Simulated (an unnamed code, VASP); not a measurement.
## Cross-check of TlBr between VASP and the unnamed code

Wanted: the spread between two codes on one cell, functional and k mesh. The cell comes out of the VASP series on this material, whose earlier steps may have relaxed, scaled or displaced it; both programs get it as it stands.

Method: plane waves, with VASP 6.6.1 beside it; zone-centre phonons at LDA, in the unnamed code.

### 1. The structure

The structure is cubic, space group Fm-3m (No. 225). Conventional cell: a = 6.684 Å, b = 6.684 Å, c = 6.684 Å, α = 90.00°, β = 90.00°, γ = 90.00°. Nearest to Tl lie 6 Br at 3.34 Å. Nearest to Br lie 6 Tl at 3.34 Å. Farther neighbours and most contacts between anions are not listed.

### 2. VASP: zone-centre phonons, LDA

Second derivatives magnify differences that forces hide, and they need a tight electronic threshold.

Lines of VASP's logs that name or quote its potential files are left out.

File INCAR:

```
SYSTEM = TlBr
PREC = Accurate
ENCUT = 400
EDIFF = 1E-08
NELM = 100
ISMEAR = 0
SIGMA = 0.02
LREAL = .FALSE.
ALGO = Normal
GGA = CA
NBANDS = 16
LORBIT = 11
LWAVE = .FALSE.
LCHARG = .FALSE.
KPAR = 4
IBRION = 8
LEPSILON = .TRUE.
```

File POSCAR:

```
TlBr
1.0
    0.0000000000      3.3420420000      3.3420420000
    3.3420420000      0.0000000000      3.3420420000
    3.3420420000      3.3420420000      0.0000000000
Tl Br
1 1
Direct
    0.0000000000      0.0000000000      0.0000000000
    0.5000000000      0.5000000000      0.5000000000
```

File KPOINTS:

```
Automatic mesh
0
Gamma
10 10 10
0 0 0
```

Potentials, in the order of the species: Tl_d and Br (LDA family, release 64).

Launch:

```
$ mpirun -np 4 vasp_std
```

Numbers of over 12 decimals in the logs are rounded to 6 here.

Output:

```text
[banner, memory and clock lines left out]
running    4 mpi-ranks, on    1 nodes
 distrk:  each k-point on    1 cores,    4 groups
 distr:  one band on    1 cores,    1 groups

 POSCAR found type information on POSCAR TlBr
 POSCAR found :  2 types and       2 ions
 LDA part: xc-table for (Slater(with rela. corr.)+CA(PZ))
 , standard interpolation
 POSCAR, INCAR and KPOINTS ok, starting setup
 FFT: planning ... GRIDC
 FFT: planning ... GRID_SOFT
 FFT: planning ... GRID
 WAVECAR not read
 entering main loop
       N       E                     dE             d eps       ncg     rms          rms(c)
DAV:   1     0.786473642060E+02    0.78647E+02   -0.83026E+03  1584   0.850E+02
DAV:   2    -0.348631462593E+01   -0.82134E+02   -0.80127E+02  1880   0.194E+02
DAV:   3    -0.665075821884E+01   -0.31644E+01   -0.31591E+01  1816   0.341E+01
DAV:   4    -0.667002999200E+01   -0.19272E-01   -0.19271E-01  2008   0.323E+00
DAV:   5    -0.667023840166E+01   -0.20841E-03   -0.20841E-03  1936   0.311E-01    0.275E+00
DAV:   6    -0.647059350325E+01    0.19964E+00   -0.40398E-01  1736   0.286E+00    0.163E+00
DAV:   7    -0.645288064898E+01    0.17713E-01   -0.93594E-02  1808   0.125E+00    0.812E-01
DAV:   8    -0.645194409595E+01    0.93655E-03   -0.11668E-02  1848   0.678E-01    0.154E-01
DAV:   9    -0.645163392224E+01    0.31017E-03   -0.15838E-03  1856   0.199E-01    0.607E-02
DAV:  10    -0.645168425740E+01   -0.50335E-04   -0.11509E-04  1832   0.582E-02    0.103E-02
DAV:  11    -0.645168620692E+01   -0.19495E-05   -0.25434E-06  2016   0.107E-02    0.837E-03
DAV:  12    -0.645168617143E+01    0.35493E-07   -0.12973E-06  1928   0.823E-03    0.319E-03
DAV:  13    -0.645168620607E+01   -0.34638E-07   -0.14169E-07  1888   0.221E-03    0.642E-04
DAV:  14    -0.645168620834E+01   -0.22744E-08   -0.13788E-08  1648   0.615E-04
   1 F= -.64516862E+01 E0= -.64516862E+01  d E =-.365231E-14
 Linear response reoptimize wavefunctions to high precision
DAV:   1    -0.645168620811E+01    0.23078E-09   -0.27407E-09  1616   0.273E-04
DAV:   2    -0.645168620814E+01   -0.24556E-10   -0.11881E-10  1024   0.574E-05
 Linear response G [H, r] |phi>, progress :
  Direction:   1
       N       E                     dE             d eps       ncg     rms
RMM:   1    -0.887906435785E+02   -0.88791E+02    0.19072E+01  2610   0.773E+01
RMM:   2    -0.820020587750E+02    0.67886E+01   -0.48392E+00  2492   0.116E+01
RMM:   3    -0.820535562282E+02   -0.51497E-01   -0.74427E-02  2604   0.144E+00
RMM:   4    -0.820544670834E+02   -0.91086E-03   -0.27161E-03  2763   0.205E-01
RMM:   5    -0.820544595037E+02    0.75797E-05   -0.12047E-04  2819   0.407E-02
RMM:   6    -0.820544604391E+02   -0.93542E-06   -0.23977E-05  2890   0.941E-03
RMM:   7    -0.820544604618E+02   -0.22691E-07   -0.19033E-05  2853   0.351E-03
RMM:   8    -0.820544603614E+02    0.10038E-06   -0.11924E-04  2377   0.213E-03
RMM:   9    -0.820544604293E+02   -0.67848E-07    0.44398E-05  2121   0.187E-03
RMM:  10    -0.820544602193E+02    0.21002E-06    0.32253E-05  1974   0.180E-03
RMM:  11    -0.820544598658E+02    0.35350E-06    0.70353E-06  1889   0.179E-03
RMM:  12    -0.820544603407E+02   -0.47491E-06    0.43290E-05  1821   0.179E-03
 Linear response G [H, r] |phi>, progress :
  Direction:   2
       N       E                     dE             d eps       ncg     rms
RMM:   1    -0.954801423373E+02   -0.95480E+02   -0.43914E+01  2607   0.769E+01
RMM:   2    -0.926774008473E+02    0.28027E+01   -0.41140E+00  2481   0.109E+01
RMM:   3    -0.927194538926E+02   -0.42053E-01   -0.72449E-02  2620   0.145E+00
RMM:   4    -0.927202720794E+02   -0.81819E-03   -0.24808E-03  2806   0.207E-01
RMM:   5    -0.927202710695E+02    0.10100E-05   -0.10399E-04  2875   0.396E-02
RMM:   6    -0.927202682552E+02    0.28142E-05    0.13146E-05  2938   0.963E-03
RMM:   7    -0.927202730704E+02   -0.48151E-05    0.20640E-06  2883   0.395E-03
RMM:   8    -0.927202723966E+02    0.67376E-06   -0.25806E-05  2383   0.273E-03
RMM:   9    -0.927202722422E+02    0.15442E-06   -0.22037E-05  2166   0.250E-03
RMM:  10    -0.927202717272E+02    0.51498E-06   -0.40154E-05  2007   0.245E-03
RMM:  11    -0.927202722131E+02   -0.48588E-06    0.18591E-05  1938   0.244E-03
RMM:  12    -0.927202721565E+02    0.56595E-07   -0.95707E-06  1856   0.244E-03
 Linear response G [H, r] |phi>, progress :
  Direction:   3
       N       E                     dE             d eps       ncg     rms
RMM:   1    -0.868225542203E+02   -0.86823E+02    0.34295E+01  2519   0.766E+01
RMM:   2    -0.821001118729E+02    0.47224E+01   -0.48298E+00  2469   0.114E+01
RMM:   3    -0.821429448014E+02   -0.42833E-01   -0.74666E-02  2624   0.144E+00
RMM:   4    -0.821436987267E+02   -0.75393E-03   -0.26144E-03  2762   0.200E-01
RMM:   5    -0.821436964521E+02    0.22746E-05   -0.11424E-04  2806   0.400E-02
RMM:   6    -0.821436954157E+02    0.10365E-05    0.85979E-07  2872   0.933E-03
RMM:   7    -0.821436969450E+02   -0.15293E-05    0.25634E-05  2729   0.365E-03
[...]
RMM:  11    -0.821436970128E+02   -0.92803E-07   -0.85135E-05  1817   0.204E-03
RMM:  12    -0.821436969025E+02    0.11034E-06   -0.64974E-05  1782   0.203E-03
 Linear response to external field (no local field effect), progress :
  Direction:   1
       N       E                     dE             d eps       ncg     rms          rms(c)
[...]
RMM:   8    -0.914737896711E+00   -0.33517E-04   -0.81738E-07  5409   0.386E-03    0.228E-03
RMM:   9    -0.914735306273E+00    0.25904E-05   -0.19153E-07  5541   0.242E-03    0.496E-04
RMM:  10    -0.914728800115E+00    0.65062E-05    0.12295E-08  5527   0.578E-04    0.126E-04
RMM:  11    -0.914728738595E+00    0.61520E-07    0.16111E-07  5124   0.218E-04    0.243E-05
RMM:  12    -0.914728570034E+00    0.16856E-06    0.26306E-07  3076   0.725E-05    0.778E-06
 change of polarisation eV/A/(eV/A) component  1 :     1.698     0.153     0.068
 dielectric tensor                  component  1 :     5.116     0.370     0.166
 Linear response to external field, progress :
  Direction:   2
       N       E                     dE             d eps       ncg     rms          rms(c)
RMM:   1    -0.946812819574E+00   -0.94681E+00   -0.41182E+00  6398   0.357E+00
RMM:   2    -0.982689289856E+00   -0.35876E-01   -0.18497E-02  5418   0.564E-01    0.187E+00
RMM:   3    -0.884110322027E+00    0.98579E-01   -0.10665E-01  4742   0.178E+00    0.891E-01
RMM:   4    -0.896272046352E+00   -0.12162E-01   -0.69763E-02  5334   0.136E+00    0.257E-01
RMM:   5    -0.911732117209E+00   -0.15460E-01   -0.23651E-03  5461   0.280E-01    0.396E-02
RMM:   6    -0.913498744864E+00   -0.17666E-02   -0.66481E-05  5527   0.455E-02    0.163E-02
RMM:   7    -0.914704902612E+00   -0.12062E-02   -0.11910E-05  5471   0.180E-02    0.636E-03
RMM:   8    -0.914738061213E+00   -0.33159E-04   -0.80717E-07  5418   0.387E-03    0.228E-03
RMM:   9    -0.914735668440E+00    0.23928E-05   -0.19417E-07  5549   0.242E-03    0.496E-04
RMM:  10    -0.914729102547E+00    0.65659E-05   -0.46155E-08  5523   0.583E-04    0.127E-04
RMM:  11    -0.914729096903E+00    0.56443E-08   -0.12703E-07  5132   0.221E-04    0.240E-05
RMM:  12    -0.914728932074E+00    0.16483E-06    0.63400E-08  3145   0.756E-05    0.794E-06
 change of polarisation eV/A/(eV/A) component  2 :     0.086     1.698    -0.018
 dielectric tensor                  component  2 :     0.209     5.116    -0.044
 Linear response to external field, progress :
  Direction:   3
       N       E                     dE             d eps       ncg     rms          rms(c)
RMM:   1    -0.946812752625E+00   -0.94681E+00   -0.41182E+00  6396   0.357E+00
RMM:   2    -0.982689905522E+00   -0.35877E-01   -0.18519E-02  5417   0.564E-01    0.187E+00
RMM:   3    -0.884110420938E+00    0.98579E-01   -0.10664E-01  4742   0.178E+00    0.891E-01
RMM:   4    -0.896272205639E+00   -0.12162E-01   -0.69774E-02  5335   0.136E+00    0.257E-01
RMM:   5    -0.911731904913E+00   -0.15460E-01   -0.23655E-03  5459   0.280E-01    0.396E-02
RMM:   6    -0.913498885425E+00   -0.17670E-02   -0.66502E-05  5531   0.455E-02    0.163E-02
RMM:   7    -0.914704803934E+00   -0.12059E-02   -0.11915E-05  5477   0.180E-02    0.636E-03
RMM:   8    -0.914738002681E+00   -0.33199E-04   -0.80362E-07  5420   0.386E-03    0.228E-03
RMM:   9    -0.914735668199E+00    0.23345E-05   -0.18353E-07  5535   0.242E-03    0.496E-04
RMM:  10    -0.914729105838E+00    0.65624E-05    0.40279E-09  5551   0.583E-04    0.127E-04
RMM:  11    -0.914729095625E+00    0.10213E-07    0.85321E-08  5107   0.221E-04    0.240E-05
RMM:  12    -0.914728932561E+00    0.16306E-06    0.93850E-08  3146   0.755E-05    0.791E-06
 change of polarisation eV/A/(eV/A) component  3 :    -0.013     0.052     1.698
 dielectric tensor                  component  3 :    -0.032     0.127     5.116
 Linear response DOF=           2
 Linear response progress:
  Degree of freedom:   1/  2
       N       E                     dE             d eps       ncg     rms          rms(c)
RMM:   1    -0.342261936035E+00   -0.34226E+00   -0.25104E-01  5347   0.352E+00
RMM:   2    -0.343252090573E+00   -0.99015E-03   -0.29759E-03  5024   0.409E-01    0.310E-02
RMM:   3    -0.343048831883E+00    0.20326E-03   -0.53249E-05  5783   0.529E-02    0.162E-02
RMM:   4    -0.342797497637E+00    0.25133E-03   -0.62460E-06  5777   0.151E-02    0.296E-03
RMM:   5    -0.342801886377E+00   -0.43887E-05   -0.12905E-07  6073   0.223E-03    0.160E-03
RMM:   6    -0.342811119927E+00   -0.92335E-05   -0.10645E-07  5720   0.195E-03    0.456E-04
RMM:   7    -0.342813339723E+00   -0.22198E-05   -0.92082E-09  6114   0.396E-04    0.186E-04
RMM:   8    -0.342814632189E+00   -0.12925E-05   -0.77608E-09  5787   0.272E-04    0.311E-05
RMM:   9    -0.342814479218E+00    0.15297E-06   -0.62652E-09  6322   0.929E-05    0.121E-05
RMM:  10    -0.342814410897E+00    0.68322E-07   -0.62384E-09  6209   0.672E-05    0.203E-06
RMM:  11    -0.342814396930E+00    0.13967E-07   -0.61407E-09  6110   0.582E-05    0.432E-07
RMM:  12    -0.342814394125E+00    0.28048E-08   -0.64742E-09  3973   0.563E-05    0.340E-07
 first order change of Fermi-energy  -0.66327E-05
 force on displaced ion       1 direction 1 :  -0.343   0.000   0.000
 Born effective charge ion    1 direction 1 :   1.902   0.000   0.000
 Linear response progress:
  Degree of freedom:   2/  2
       N       E                     dE             d eps       ncg     rms          rms(c)
RMM:   1    -0.143537827016E+00   -0.14354E+00    0.91309E-02  6615   0.154E+00
RMM:   2    -0.142569084712E+00    0.96874E-03   -0.21607E-03  5066   0.230E-01    0.447E-02
RMM:   3    -0.142826983053E+00   -0.25790E-03   -0.53668E-05  5303   0.347E-02    0.227E-02
RMM:   4    -0.143107553156E+00   -0.28057E-03   -0.21670E-05  5155   0.209E-02    0.562E-03
RMM:   5    -0.143135423994E+00   -0.27871E-04   -0.14405E-06  5516   0.606E-03    0.295E-03
RMM:   6    -0.143125232757E+00    0.10191E-04   -0.49141E-08  5555   0.941E-04    0.184E-03
RMM:   7    -0.143118895821E+00    0.63369E-05   -0.17223E-08  5523   0.586E-04    0.304E-04
RMM:   8    -0.143116330409E+00    0.25654E-05   -0.64790E-09  5474   0.174E-04    0.553E-05
RMM:   9    -0.143115710422E+00    0.61999E-06   -0.59826E-09  5539   0.815E-05    0.464E-05
RMM:  10    -0.143115876440E+00   -0.16602E-06   -0.54076E-09  5728   0.448E-05    0.692E-06
RMM:  11    -0.143115946700E+00   -0.70260E-07   -0.66173E-10  5031   0.355E-05    0.387E-06
RMM:  12    -0.143115969818E+00   -0.23117E-07   -0.10544E-09  4771   0.324E-05    0.186E-07
RMM:  13    -0.143115967592E+00    0.22252E-08   -0.10840E-08  2748   0.312E-05    0.887E-08
 first order change of Fermi-energy   0.14283E-02
 force on displaced ion       2 direction 1 :  -0.334   0.000   0.000
 Born effective charge ion    2 direction 1 :  -1.902   0.000   0.000
 Born effective charges drift removed
 Linear response finished
```

Parts of OUTCAR (step 2):

```text
ion  position               nearest neighbor table
   1  0.000  0.000  0.000-   2 3.34   2 3.34   2 3.34   2 3.34   2 3.34   2 3.34
   2  0.500  0.500  0.500-   1 3.34   1 3.34   1 3.34   1 3.34   1 3.34   1 3.34

  LATTYP: Found a face centered cubic cell.
 ALAT       =     6.6840840000

 Subroutine GETGRP returns: Found 48 space group operations
 (whereof 48 operations were pure point group operations)

The static configuration has the point symmetry O_h .

 Found     47 irreducible k-points:

   k-points           NKPTS =     47   k-points in BZ     NKDIM =     47   number of bands    NBANDS=     16

   dimension x,y,z NGX =    32 NGY =   32 NGZ =   32
   dimension x,y,z NGXF=    64 NGYF=   64 NGZF=   64

   ENCUT  =  400.0 eV  29.40 Ry    5.42 a.u.   7.71  7.71  7.71*2*pi/ulx,y,z

   NELECT =      20.0000    total number of electrons

 k-points in reciprocal lattice and weights: Automatic mesh
   0.00000000  0.00000000  0.00000000       0.001
   0.10000000  0.00000000  0.00000000       0.008
   0.20000000  0.00000000  0.00000000       0.008
   0.30000000  0.00000000  0.00000000       0.008
   0.40000000  0.00000000  0.00000000       0.008
   0.50000000  0.00000000  0.00000000       0.004
   0.10000000  0.10000000  0.00000000       0.006
   0.20000000  0.10000000  0.00000000       0.024
   0.30000000  0.10000000  0.00000000       0.024
[...]
-0.30000000  0.40000000  0.20000000       0.024
  -0.30000000  0.50000000  0.20000000       0.012

 average (electrostatic) potential at core
       1 -87.0997       2 -69.3832

  Total       -1.1050603     -1.1050603     -1.1050603     -0.0000000      0.0000000     -0.0000000
  in kB      -23.7154216    -23.7154216    -23.7154216     -0.0000000      0.0000000     -0.0000000
  external PRESSURE =     -23.7154216 kB  Pullay stress =       0.0000000 kB

  energy-cutoff  :      400.00
  volume of cell :       74.66
      direct lattice vectors                 reciprocal lattice vectors
     0.000000000  3.342042000  3.342042000    -0.149609131  0.149609131  0.149609131
     3.342042000  0.000000000  3.342042000     0.149609131 -0.149609131  0.149609131
     3.342042000  3.342042000  0.000000000     0.149609131  0.149609131 -0.149609131

 POSITION                                       TOTAL-FORCE (eV/Angst)
 -----------------------------------------------------------------------------------
      0.00000      0.00000      0.00000         0.000000     -0.000000     -0.000000
      3.34204      3.34204      3.34204        -0.000000      0.000000      0.000000
 -----------------------------------------------------------------------------------
    total drift:                                0.000000     -0.000000     -0.000000

 MACROSCOPIC STATIC DIELECTRIC TENSOR (including local field effects in DFT)
 ------------------------------------------------------
           5.116420     0.000000    -0.000000
           0.000000     5.116420    -0.000000
          -0.000000     0.000000     5.116420
 ------------------------------------------------------

 PIEZOELECTRIC TENSOR (including local field effects)  for field in x, y, z        (C/m^2)
          XX          YY          ZZ          XY          YZ          ZX
  --------------------------------------------------------------------------------
  x     0.00000     0.00000     0.00000     0.00000     0.00000     0.00000
  y     0.00000     0.00000     0.00000     0.00000     0.00000     0.00000
  z     0.00000     0.00000     0.00000     0.00000     0.00000     0.00000

 BORN EFFECTIVE CHARGES (including local field effects) (in |e|, cummulative output)
 ---------------------------------------------------------------------------------
 ion    1
    1     1.90194     0.00000     0.00000
    2     0.00000     1.90194     0.00000
    3     0.00000     0.00000     1.90194
 ion    2
    1    -1.90194     0.00000     0.00000
    2     0.00000    -1.90194     0.00000
    3     0.00000     0.00000    -1.90194

 Eigenvectors and eigenvalues of the dynamical matrix
 ----------------------------------------------------

   1 f  =    1.196715 THz     7.519183 2PiTHz   39.918121 cm-1     4.949214 meV
             X         Y         Z           dx          dy          dz
      0.000000  0.000000  0.000000     0.000000    0.000000   -0.535104
      3.342042  3.342042  3.342042     0.000000    0.000000    0.844786

   2 f  =    1.196715 THz     7.519183 2PiTHz   39.918121 cm-1     4.949214 meV
             X         Y         Z           dx          dy          dz
      0.000000  0.000000  0.000000    -0.000000   -0.535104   -0.000000
      3.342042  3.342042  3.342042     0.000000    0.844786   -0.000000

   3 f  =    1.196715 THz     7.519183 2PiTHz   39.918121 cm-1     4.949214 meV
             X         Y         Z           dx          dy          dz
      0.000000  0.000000  0.000000     0.535104   -0.000000    0.000000
      3.342042  3.342042  3.342042    -0.844786    0.000000   -0.000000

   4 f/i=    0.006989 THz     0.043913 2PiTHz    0.233126 cm-1     0.028904 meV
             X         Y         Z           dx          dy          dz
      0.000000  0.000000  0.000000     0.828467   -0.163660    0.022845
      3.342042  3.342042  3.342042     0.524767   -0.103665    0.014471

   5 f/i=    0.006989 THz     0.043913 2PiTHz    0.233126 cm-1     0.028904 meV
             X         Y         Z           dx          dy          dz
      0.000000  0.000000  0.000000     0.013936    0.185571    0.824035
      3.342042  3.342042  3.342042     0.008827    0.117544    0.521960

   6 f/i=    0.006989 THz     0.043913 2PiTHz    0.233126 cm-1     0.028904 meV
             X         Y         Z           dx          dy          dz
      0.000000  0.000000  0.000000     0.164658    0.807739   -0.184686
      3.342042  3.342042  3.342042     0.104298    0.511638   -0.116984

 MACROSCOPIC STATIC DIELECTRIC TENSOR IONIC CONTRIBUTION
 ------------------------------------------------------
          25.898488    -0.000000    -0.000000
          -0.000000    25.898488     0.000000
          -0.000000     0.000000    25.898488
 ------------------------------------------------------

 ELASTIC MODULI CONTR FROM IONIC RELAXATION (kBar)
 Direction    XX          YY          ZZ          XY          YZ          ZX
 --------------------------------------------------------------------------------
 XX           0.0000      0.0000      0.0000      0.0000      0.0000      0.0000
 YY           0.0000      0.0000      0.0000      0.0000      0.0000      0.0000
 ZZ           0.0000      0.0000      0.0000      0.0000      0.0000      0.0000
 XY           0.0000      0.0000      0.0000      0.0000      0.0000      0.0000
 YZ           0.0000      0.0000      0.0000      0.0000      0.0000      0.0000
 ZX           0.0000      0.0000      0.0000      0.0000      0.0000      0.0000
 --------------------------------------------------------------------------------

 PIEZOELECTRIC TENSOR IONIC CONTR  for field in x, y, z        (C/m^2)
          XX          YY          ZZ          XY          YZ          ZX
  --------------------------------------------------------------------------------
  x     0.00000     0.00000     0.00000     0.00000     0.00000     0.00000
  y     0.00000     0.00000     0.00000     0.00000     0.00000     0.00000
  z     0.00000     0.00000     0.00000     0.00000     0.00000     0.00000
```

The dielectric response converges more slowly with the mesh than energies do, so tensor and charges may still move on a finer one.

(Continued in part 2 of 2.)

[Lines on the potential files, build, host, timing and source positions are cut from VASP's logs without a mark.]

[Logs are printed without paths, hosts, clocks, repeated set-up lines and the standing remarks that a program may print on its own settings, such as how far it seeks lower states.]

[Hosts, paths, dates, database ids (printed as entryN), source tags and the programs' standing remarks are cut or masked in the printed files.]
